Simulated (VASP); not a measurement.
# YZn (Pm-3m) in VASP: a series of runs

Runs on YZn. Level: r2SCAN. Tasks: single point.

Everything below comes from runs of VASP 6.6.1. Logs are shortened: lines on timing, memory, paths and dates and some standing lists are left out, and cuts for length are marked.

### 1 The crystal as given

The structure is cubic, space group Pm-3m (No. 221). The conventional cell has a = 3.500 Å, b = 3.500 Å, c = 3.500 Å, α = 90.00°, β = 90.00°, γ = 90.00°. Around Y (site symmetry m-3m) lie 8 Zn at 3.03 Å. Zn (site symmetry m-3m) is surrounded by 8 Y at 3.03 Å.

### 2 Single point, r2SCAN

POSCAR reads:

```
YZn
1.0
    3.4996493581      0.0000000000      0.0000000000
    0.0000000000      3.4996493581      0.0000000000
    0.0000000000      0.0000000000      3.4996493581
Y Zn
1 1
Direct
    0.0000000000      0.0000000000      0.0000000000
    0.5000000000      0.5000000000      0.5000000000
```

INCAR.step1 reads:

```
SYSTEM = YZn
PREC = Accurate
ENCUT = 520
ISMEAR = 1
SIGMA = 0.1
LREAL = .FALSE.
LASPH = .TRUE.
NELM = 80
NBANDS = 18
GGA = PE
ALGO = Normal
EDIFF = 1E-4
LWAVE = .TRUE.
LCHARG = .FALSE.
```

INCAR.step2 reads:

```
SYSTEM = YZn
PREC = Accurate
ENCUT = 520
EDIFF = 1E-6
ISMEAR = 1
SIGMA = 0.1
LREAL = .FALSE.
LASPH = .TRUE.
NELM = 80
ALGO = Normal
ISIF = 2
LWAVE = .FALSE.
LCHARG = .TRUE.
METAGGA = R2SCAN
LMIXTAU = .TRUE.
LELF = .TRUE.
LVHAR = .TRUE.
NBANDS = 18
ISTART = 1
```

KPOINTS reads:

```
Automatic mesh
0
G
  7 7 7
  0 0 0
```

Potentials or basis: VASP PAW PBE potentials, release 64 (Y_sv, Zn).

Command:

```
$ cat potpaw_PBE.64/Y_sv/POTCAR potpaw_PBE.64/Zn/POTCAR > POTCAR
$ cp INCAR.step1 INCAR
$ mpirun -np 1 vasp_std > vasp.out
$ cp INCAR.step2 INCAR
$ mpirun -np 1 vasp_std > vasp.out
```

OUTCAR:

```text
SYSTEM = YZn
   PREC = Accurate
   ENCUT = 520
   EDIFF = 1E-6
   ISMEAR = 1
   LREAL = .FALSE.
   LASPH = .TRUE.
   NELM = 80
   ISIF = 2
   METAGGA = R2SCAN
   ISTART = 1

 ion  position               nearest neighbor table
   1  0.000  0.000  0.000-   2 3.03   2 3.03   2 3.03   2 3.03   2 3.03   2 3.03   2 3.03   2 3.03

   2  0.500  0.500  0.500-   1 3.03   1 3.03   1 3.03   1 3.03   1 3.03   1 3.03   1 3.03   1 3.03

  LATTYP: Found a simple cubic cell.
 ALAT       =     3.4996493581

  Lattice vectors:

 A1 = (   3.4996493581,   0.0000000000,   0.0000000000)
 A2 = (   0.0000000000,   3.4996493581,   0.0000000000)
 A3 = (   0.0000000000,   0.0000000000,   3.4996493581)

Analysis of symmetry for initial positions (statically):
=====================================================================
 Subroutine PRICEL returns:
 Original cell was already a primitive cell.

 Routine SETGRP: Setting up the symmetry group for a
 simple cubic supercell.

 Subroutine GETGRP returns: Found 48 space group operations
 (whereof 48 operations were pure point group operations)
 out of a pool of 48 trial point group operations.

The static configuration has the point symmetry O_h .

Analysis of symmetry for dynamics (positions and initial velocities):
=====================================================================
 Subroutine PRICEL returns:
 Original cell was already a primitive cell.

 Routine SETGRP: Setting up the symmetry group for a
 simple cubic supercell.

 Subroutine GETGRP returns: Found 48 space group operations
 (whereof 48 operations were pure point group operations)
 out of a pool of 48 trial point group operations.

The dynamic configuration has the point symmetry O_h .

 Subroutine INISYM returns: Found 48 space group operations
 (whereof 48 operations are pure point group operations),
 and found     1 'primitive' translations

----------------------------------------------------------------------------------------

                                     Primitive cell

  volume of cell :      42.8621

  direct lattice vectors                    reciprocal lattice vectors
     3.499649358  0.000000000  0.000000000     0.285742912  0.000000000  0.000000000
     0.000000000  3.499649358  0.000000000     0.000000000  0.285742912  0.000000000
     0.000000000  0.000000000  3.499649358     0.000000000  0.000000000  0.285742912

  length of vectors
     3.499649358  3.499649358  3.499649358     0.285742912  0.285742912  0.285742912

  position of ions in fractional coordinates (direct lattice)
     0.000000000  0.000000000  0.000000000
     0.500000000  0.500000000  0.500000000

  ion indices of the primitive-cell ions
   primitive index   ion index
                 1           1
                 2           2

----------------------------------------------------------------------------------------

 KPOINTS: Automatic mesh

Automatic generation of k-mesh.
 Grid dimensions read from file:
 generate k-points for:    7    7    7

 Generating k-lattice:

  Cartesian coordinates                     Fractional coordinates (reciprocal lattice)
     0.040820416  0.000000000  0.000000000     0.142857143  0.000000000  0.000000000
     0.000000000  0.040820416  0.000000000     0.000000000  0.142857143  0.000000000
     0.000000000  0.000000000  0.040820416     0.000000000  0.000000000  0.142857143

  Length of vectors
     0.040820416  0.040820416  0.040820416

  Shift w.r.t. Gamma in fractional coordinates (k-lattice)
     0.000000000  0.000000000  0.000000000

 Subroutine IBZKPT returns following result:
 ===========================================

 Found     20 irreducible k-points:

 Following reciprocal coordinates:
            Coordinates               Weight
  0.000000  0.000000  0.000000      1.000000
  0.142857  0.000000  0.000000      6.000000
  0.285714  0.000000  0.000000      6.000000
  0.428571  0.000000  0.000000      6.000000
  0.142857  0.142857  0.000000     12.000000
  0.285714  0.142857  0.000000     24.000000
[... 12 lines left out ...]
  0.428571  0.428571  0.285714     24.000000
  0.428571  0.428571  0.428571      8.000000
   k-points           NKPTS =     20   k-points in BZ     NKDIM =     20   number of bands    NBANDS=     18
   number of dos      NEDOS =    301   number of ions     NIONS =      2
   total plane-waves  NPLWV =  21952
   dimension x,y,z NGX =    28 NGY =   28 NGZ =   28
   dimension x,y,z NGXF=    56 NGYF=   56 NGZF=   56
   ions per type =               1   1
   NGX,Y,Z   is equivalent  to a cutoff of  13.30, 13.30, 13.30 a.u.
   NGXF,Y,Z  is equivalent  to a cutoff of  26.60, 26.60, 26.60 a.u.
 SYSTEM =  YZn
   PREC   = accura    normal or accurate (medium, high low for compatibility)
   ISTART =      1    job   : 0-new  1-cont  2-samecut
   ICHARG =      0    charge: 1-file 2-atom 10-const
   ISPIN  =      1    spin polarized calculation?
   LNONCOLLINEAR =      F non collinear calculations
   LSORBIT =      F    spin-orbit coupling
   LASPH  =      T    aspherical Exc in radial PAW
   ENCUT  =  520.0 eV  38.22 Ry    6.18 a.u.   6.51  6.51  6.51*2*pi/ulx,y,z
   NELM   =     80;   NELMIN=  2; NELMDL=  0     # of ELM steps
   EDIFF  = 0.1E-05   stopping-criterion for ELM
   LREAL  =      F    real-space projection
   EDIFFG = 0.1E-04   stopping-criterion for IOM
   NSW    =      0    number of steps for IOM
   IBRION =     -1    ionic relax: 0-MD 1-quasi-New 2-CG
   NFREE  =      0    steps in history (QN), initial steepest desc. (CG)
   ISIF   =      2    stress and relaxation
   ISYM   =      2    0-nonsym 1-usesym 2-fastsym
   POTIM  = 0.5000    time-step for ionic-motion
   TEBEG  =    0.0;   TEEND  =   0.0 temperature during run
   PSTRESS=    0.0 pullay stress
   NELECT =      23.0000    total number of electrons
   NUPDOWN=      -1.0000    fix difference up-down
   EMIN   =  10.00;   EMAX   =-10.00  energy-range for DOS
   EFERMI =   0.00;   METHOD = LEGACY
   ISMEAR =     1;   SIGMA  =   0.10  broadening in eV -4-tet -1-fermi 0-gaus
   EFERMI_NEDOS =   21; number of points for ismear=-14 and -15
   IALGO  =     38    algorithm
   IMIX   =      4    mixing-type and parameters
     AMIX     =   0.40;   BMIX     =  1.00
     AMIX_MAG =   1.60;   BMIX_MAG =  1.00
  volume/ion in A,a.u.               =      21.43       144.62
  Fermi-wavevector in a.u.,A,eV,Ry     =   1.330331  2.513960 24.079312  1.769779
  Thomas-Fermi vector in A             =   2.459426
   LORBIT       =      0    0 simple, 1 ext, 2 COOP (PROOUT), +10 PAW based schemes
   METAGGA = R2SCAN    functional components
   LHFCALC =     F    Hartree Fock is set to
   AEXX    =    0.0000 exact exchange contribution
   IVDW    =     0    specifies the selected vdW correction
   LEPSILON=     F    determine dielectric tensor
   LRPA    =     F    only Hartree local field effects (RPA)
 non-spin polarized calculation
 Methfessel and Paxton  Order N= 1 SIGMA  =   0.10
  energy-cutoff  :      520.00
  volume of cell :       42.86
 maximum number of plane-waves:      1189
 NGX is ok and might be reduce to    28
   NGX = 13   NGY = 13   NGZ = 13

 number of electron      23.0000024 magnetization

 Free energy of the ion-electron system (eV)
  ---------------------------------------------------
  ext. energy  EPLUGINS =         0.00000000
  ---------------------------------------------------
  free energy    TOTEN  =       -29.98054327 eV

  energy without entropy =      -29.98041413  energy(sigma->0) =      -29.98050022

 E-fermi :   3.5369     XC(G=0): -11.4563

 val. band max:        3.4313051103   @ k =   0.1429   0.0000   0.0000
 cond. band min:       3.5407639216   @ k =   0.1429   0.1429   0.0000
 fundamental gap:      0.1094588113
 Fermi energy:         3.5369042189

 k-point     1 :       0.0000    0.0000    0.0000
  band No.  band energies     occupation
      1     -40.6544      2.00000
      2     -19.8335      2.00000
      3     -19.8335      2.00000
      4     -19.8335      2.00000
      5      -4.0975      2.00000
      6      -3.9584      2.00000
[... 10 lines left out ...]
     17       8.6493      0.00000
     18       8.6493      0.00000

 k-point     2 :       0.1429    0.0000    0.0000
  band No.  band energies     occupation
      1     -40.6483      2.00000
      2     -19.9170      2.00000
      3     -19.8264      2.00000
      4     -19.8264      2.00000
      5      -3.9431      2.00000
      6      -3.9208      2.00000
[... 10 lines left out ...]
     17      10.2418      0.00000
     18      10.2418      0.00000

 k-point     3 :       0.2857    0.0000    0.0000
  band No.  band energies     occupation
      1     -40.6345      2.00000
      2     -20.0993      2.00000
      3     -19.8103      2.00000
      4     -19.8103      2.00000
      5      -3.9085      2.00000
      6      -3.8298      2.00000
[... 10 lines left out ...]
     17      12.0887      0.00000
     18      12.0887      0.00000

 k-point     4 :       0.4286    0.0000    0.0000
  band No.  band energies     occupation
      1     -40.6234      2.00000
      2     -20.2408      2.00000
      3     -19.7973      2.00000
      4     -19.7973      2.00000
      5      -3.8808      2.00000
      6      -3.7611      2.00000
[... 291 lines left out ...]
      4     -20.0052      2.00000
      5      -3.8610      2.00000
      6      -3.7929      2.00000
[... 10 lines left out ...]
     17      10.4443      0.00000
     18      13.0390      0.00000

 k-point    19 :       0.4286    0.4286    0.2857
  band No.  band energies     occupation
      1     -40.5752      2.00000
      2     -20.1389      2.00000
      3     -20.1362      2.00000
      4     -19.9928      2.00000
      5      -3.8607      2.00000
      6      -3.8076      2.00000
[... 10 lines left out ...]
     17      10.3422      0.00000
     18      12.1360      0.00000

 k-point    20 :       0.4286    0.4286    0.4286
  band No.  band energies     occupation
      1     -40.5649      2.00000
      2     -20.1203      2.00000
      3     -20.1175      2.00000
      4     -20.1175      2.00000
      5      -3.8293      2.00000
      6      -3.8092      2.00000
[... 10 lines left out ...]
     17      10.9785      0.00000
     18      10.9785      0.00000

------------------------ aborting loop because EDIFF is reached ----------------------------------------

  FORCE on cell =-STRESS in cart. coord.  units (eV):
  Direction    XX          YY          ZZ          XY          YZ          ZX
  --------------------------------------------------------------------------------------
  -------------------------------------------------------------------------------------
  Total        1.1078243      1.1078243      1.1078243      0.0000000      0.0000000      0.0000000
  in kB       41.4102518     41.4102518     41.4102518      0.0000000      0.0000000      0.0000000
  external PRESSURE =      41.4102518 kB  Pullay stress =       0.0000000 kB

 VOLUME and BASIS-vectors are now :
 -----------------------------------------------------------------------------
  energy-cutoff  :      520.00
  volume of cell :       42.86
      direct lattice vectors                 reciprocal lattice vectors
     3.499649358  0.000000000  0.000000000     0.285742912  0.000000000  0.000000000
     0.000000000  3.499649358  0.000000000     0.000000000  0.285742912  0.000000000
     0.000000000  0.000000000  3.499649358     0.000000000  0.000000000  0.285742912

 POSITION                                       TOTAL-FORCE (eV/Angst)
 -----------------------------------------------------------------------------------
      0.00000      0.00000      0.00000         0.000000      0.000000      0.000000
      1.74982      1.74982      1.74982         0.000000      0.000000      0.000000
 -----------------------------------------------------------------------------------
    total drift:                                0.000000      0.000000      0.000000

  FREE ENERGIE OF THE ION-ELECTRON SYSTEM (eV)
  ---------------------------------------------------
  free  energy   TOTEN  =       -29.9805432704 eV

  energy  without entropy=      -29.9804141287  energy(sigma->0) =      -29.98050022
```

It took 35 s on 1 thread of Intel Xeon 6975P-C (Granite Rapids), shared host; peak memory 0.18 GiB.

Results:

| Item | Value |
| --- | --- |
| Free energy | -29.9805 eV |
| Pressure | 4.1 GPa |
| Band gap on the k mesh | none (metal or under the smearing width) |

Levels at points of the mesh, in eV from the Fermi level:
| k point | band 8 | band 9 | band 10 | band 11 | band 12 | band 13 | band 14 | band 15 |
| --- | --- | --- | --- | --- | --- | --- | --- | --- |
| (0.00, 0.00, 0.00) | -7.24 | -7.24 | -7.24 | 0.05 | 0.05 | 4.80 | 4.80 | 4.80 |

Caveat: the PAW data sets were made with another functional, which shifts forces and pressure a little.

### 3 Single point, r2SCAN

This run uses another cell than the first one, of 22.11 Å³/atom, 1.032 times its volume.

POSCAR reads:

```
YZn
1.0
    3.5361066626      0.0000000000      0.0000000000
    0.0000000000      3.5361066626      0.0000000000
    0.0000000000      0.0000000000      3.5361066626
Y Zn
1 1
Direct
    0.0000000000      0.0000000000      0.0000000000
    0.5000000000      0.5000000000      0.5000000000
```

INCAR.step1 reads:

```
ALGO     = Normal         # electronic algorithm
EDIFF    = 1E-4           # SCF threshold, eV
ENCUT    = 520            # plane-wave cutoff, eV
GGA      = PE             # functional
ISMEAR   = 1              # smearing method
LASPH    = T              # aspherical terms in the spheres
LCHARG   = F              # write CHGCAR
LREAL    = F              # projectors in reciprocal space
LWAVE    = T              # write WAVECAR
NBANDS   = 18             # bands
NELM     = 60             # most SCF steps
PREC     = Accurate       # precision mode
SIGMA    = 0.1            # smearing width, eV
```

INCAR.step2 reads:

```
ALGO     = Normal         # electronic algorithm
EDIFF    = 1E-7           # SCF threshold, eV
ENCUT    = 520            # plane-wave cutoff, eV
ISIF     = 2              # what is computed and relaxed
ISMEAR   = 1              # smearing method
ISTART   = 1            
LASPH    = T              # aspherical terms in the spheres
LCHARG   = T              # write CHGCAR
LELF     = T              # ELF
LMIXTAU  = T            
LREAL    = F              # projectors in reciprocal space
LVHAR    = T            
LWAVE    = F              # write WAVECAR
METAGGA  = R2SCAN         # meta-GGA
NBANDS   = 18             # bands
NELM     = 60             # most SCF steps
PREC     = Accurate       # precision mode
SIGMA    = 0.1            # smearing width, eV
```

KPOINTS reads:

```
k-points
0
Gamma
  7 7 7
```

Potentials or basis: VASP PAW PBE potentials, release 64 (Y_sv, Zn).

Command:

```
$ cat potpaw_PBE.64/Y_sv/POTCAR potpaw_PBE.64/Zn/POTCAR > POTCAR
$ cp INCAR.step1 INCAR
$ mpirun -np 1 vasp_std > vasp.out
$ cp INCAR.step2 INCAR
$ mpirun -np 1 vasp_std > vasp.out
```

OUTCAR:

```text
EDIFF = 1E-7
   ENCUT = 520
   ISIF = 2
   ISMEAR = 1
   ISTART = 1
   LASPH = T
   LREAL = F
   METAGGA = R2SCAN
   NELM = 60
   PREC = Accurate

 ion  position               nearest neighbor table
   1  0.000  0.000  0.000-   2 3.06   2 3.06   2 3.06   2 3.06   2 3.06   2 3.06   2 3.06   2 3.06

   2  0.500  0.500  0.500-   1 3.06   1 3.06   1 3.06   1 3.06   1 3.06   1 3.06   1 3.06   1 3.06

  LATTYP: Found a simple cubic cell.
 ALAT       =     3.5361066626

[... 603 lines left out ...]

------------------------ aborting loop because EDIFF is reached ----------------------------------------

  FORCE on cell =-STRESS in cart. coord.  units (eV):
  Direction    XX          YY          ZZ          XY          YZ          ZX
  --------------------------------------------------------------------------------------
  -------------------------------------------------------------------------------------
  Total        0.4598461      0.4598461      0.4598461     -0.0000000     -0.0000000      0.0000000
  in kB       16.6627645     16.6627645     16.6627645     -0.0000000     -0.0000000      0.0000000
  external PRESSURE =      16.6627645 kB  Pullay stress =       0.0000000 kB

 VOLUME and BASIS-vectors are now :
 -----------------------------------------------------------------------------
  energy-cutoff  :      520.00
  volume of cell :       44.22
      direct lattice vectors                 reciprocal lattice vectors
     3.536106663  0.000000000  0.000000000     0.282796899  0.000000000  0.000000000
     0.000000000  3.536106663  0.000000000     0.000000000  0.282796899  0.000000000
     0.000000000  0.000000000  3.536106663     0.000000000  0.000000000  0.282796899

 POSITION                                       TOTAL-FORCE (eV/Angst)
 -----------------------------------------------------------------------------------
      0.00000      0.00000      0.00000         0.000000      0.000000      0.000000
      1.76805      1.76805      1.76805         0.000000      0.000000      0.000000
 -----------------------------------------------------------------------------------
    total drift:                                0.000000      0.000000      0.000000

  FREE ENERGIE OF THE ION-ELECTRON SYSTEM (eV)
  ---------------------------------------------------
  free  energy   TOTEN  =       -30.0046151688 eV

  energy  without entropy=      -30.0046432253  energy(sigma->0) =      -30.00462452
```

OUTCAR.step1:

```text
EDIFF = 1E-4
   ENCUT = 520
   GGA = PE
   ISMEAR = 1
   LASPH = T
[... 636 lines left out ...]
 -----------------------------------------------------------------------------------
      0.00000      0.00000      0.00000         0.000000      0.000000      0.000000
      1.76805      1.76805      1.76805         0.000000      0.000000      0.000000
 -----------------------------------------------------------------------------------
    total drift:                                0.000000      0.000000      0.000000

  FREE ENERGIE OF THE ION-ELECTRON SYSTEM (eV)
  ---------------------------------------------------
  free  energy   TOTEN  =        -8.2760238078 eV

  energy  without entropy=       -8.2754368754  energy(sigma->0) =       -8.27582816
```

OSZICAR.step1:

```text
N       E                     dE             d eps       ncg     rms          rms(c)
DAV:   1     0.115282536376E+03    0.11528E+03   -0.11640E+04   720   0.153E+03
DAV:   2    -0.317613799215E+01   -0.11846E+03   -0.11565E+03   770   0.311E+02
DAV:   3    -0.858031768670E+01   -0.54042E+01   -0.53360E+01   882   0.645E+01
DAV:   4    -0.870689519293E+01   -0.12658E+00   -0.12612E+00   924   0.780E+00
DAV:   5    -0.870983746118E+01   -0.29423E-02   -0.29395E-02   888   0.103E+00    0.295E+01
DAV:   6    -0.833801673631E+01    0.37182E+00   -0.94430E-01   894   0.126E+01    0.183E+01
DAV:   7    -0.830059265352E+01    0.37424E-01   -0.67136E-01  1028   0.585E+00    0.264E+00
DAV:   8    -0.827885553175E+01    0.21737E-01   -0.10391E-01   936   0.386E+00    0.907E-01
DAV:   9    -0.827623180640E+01    0.26237E-02   -0.25890E-02   786   0.127E+00    0.125E-01
DAV:  10    -0.827605329218E+01    0.17851E-03   -0.24412E-03   788   0.288E-01    0.635E-02
DAV:  11    -0.827602380784E+01    0.29484E-04   -0.20640E-04   630   0.104E-01
   1 F= -.82760238E+01 E0= -.82758282E+01  d E =-.586932E-03
```

Run time: 39 s. Hardware: 1 thread of Intel Xeon 6975P-C (Granite Rapids), shared host; peak memory 0.18 GiB.

What came out:

```yaml
Free_energy: -30.0046 eV
Pressure: 1.7 GPa
Band_gap_on_the_k_mesh: none (metal or under the smearing width)
```

Levels at points of the mesh, in eV from the Fermi level:
```
           k point  band 7  band 8  band 9  band 10  band 11  band 12  band 13  band 14  band 15  band 16
(0.00, 0.00, 0.00)   -7.44   -7.20   -7.20    -7.20     0.06     0.06     4.65     4.65     4.65     4.97
```

Caveat: the PAW data sets were made with another functional, which shifts forces and pressure a little.
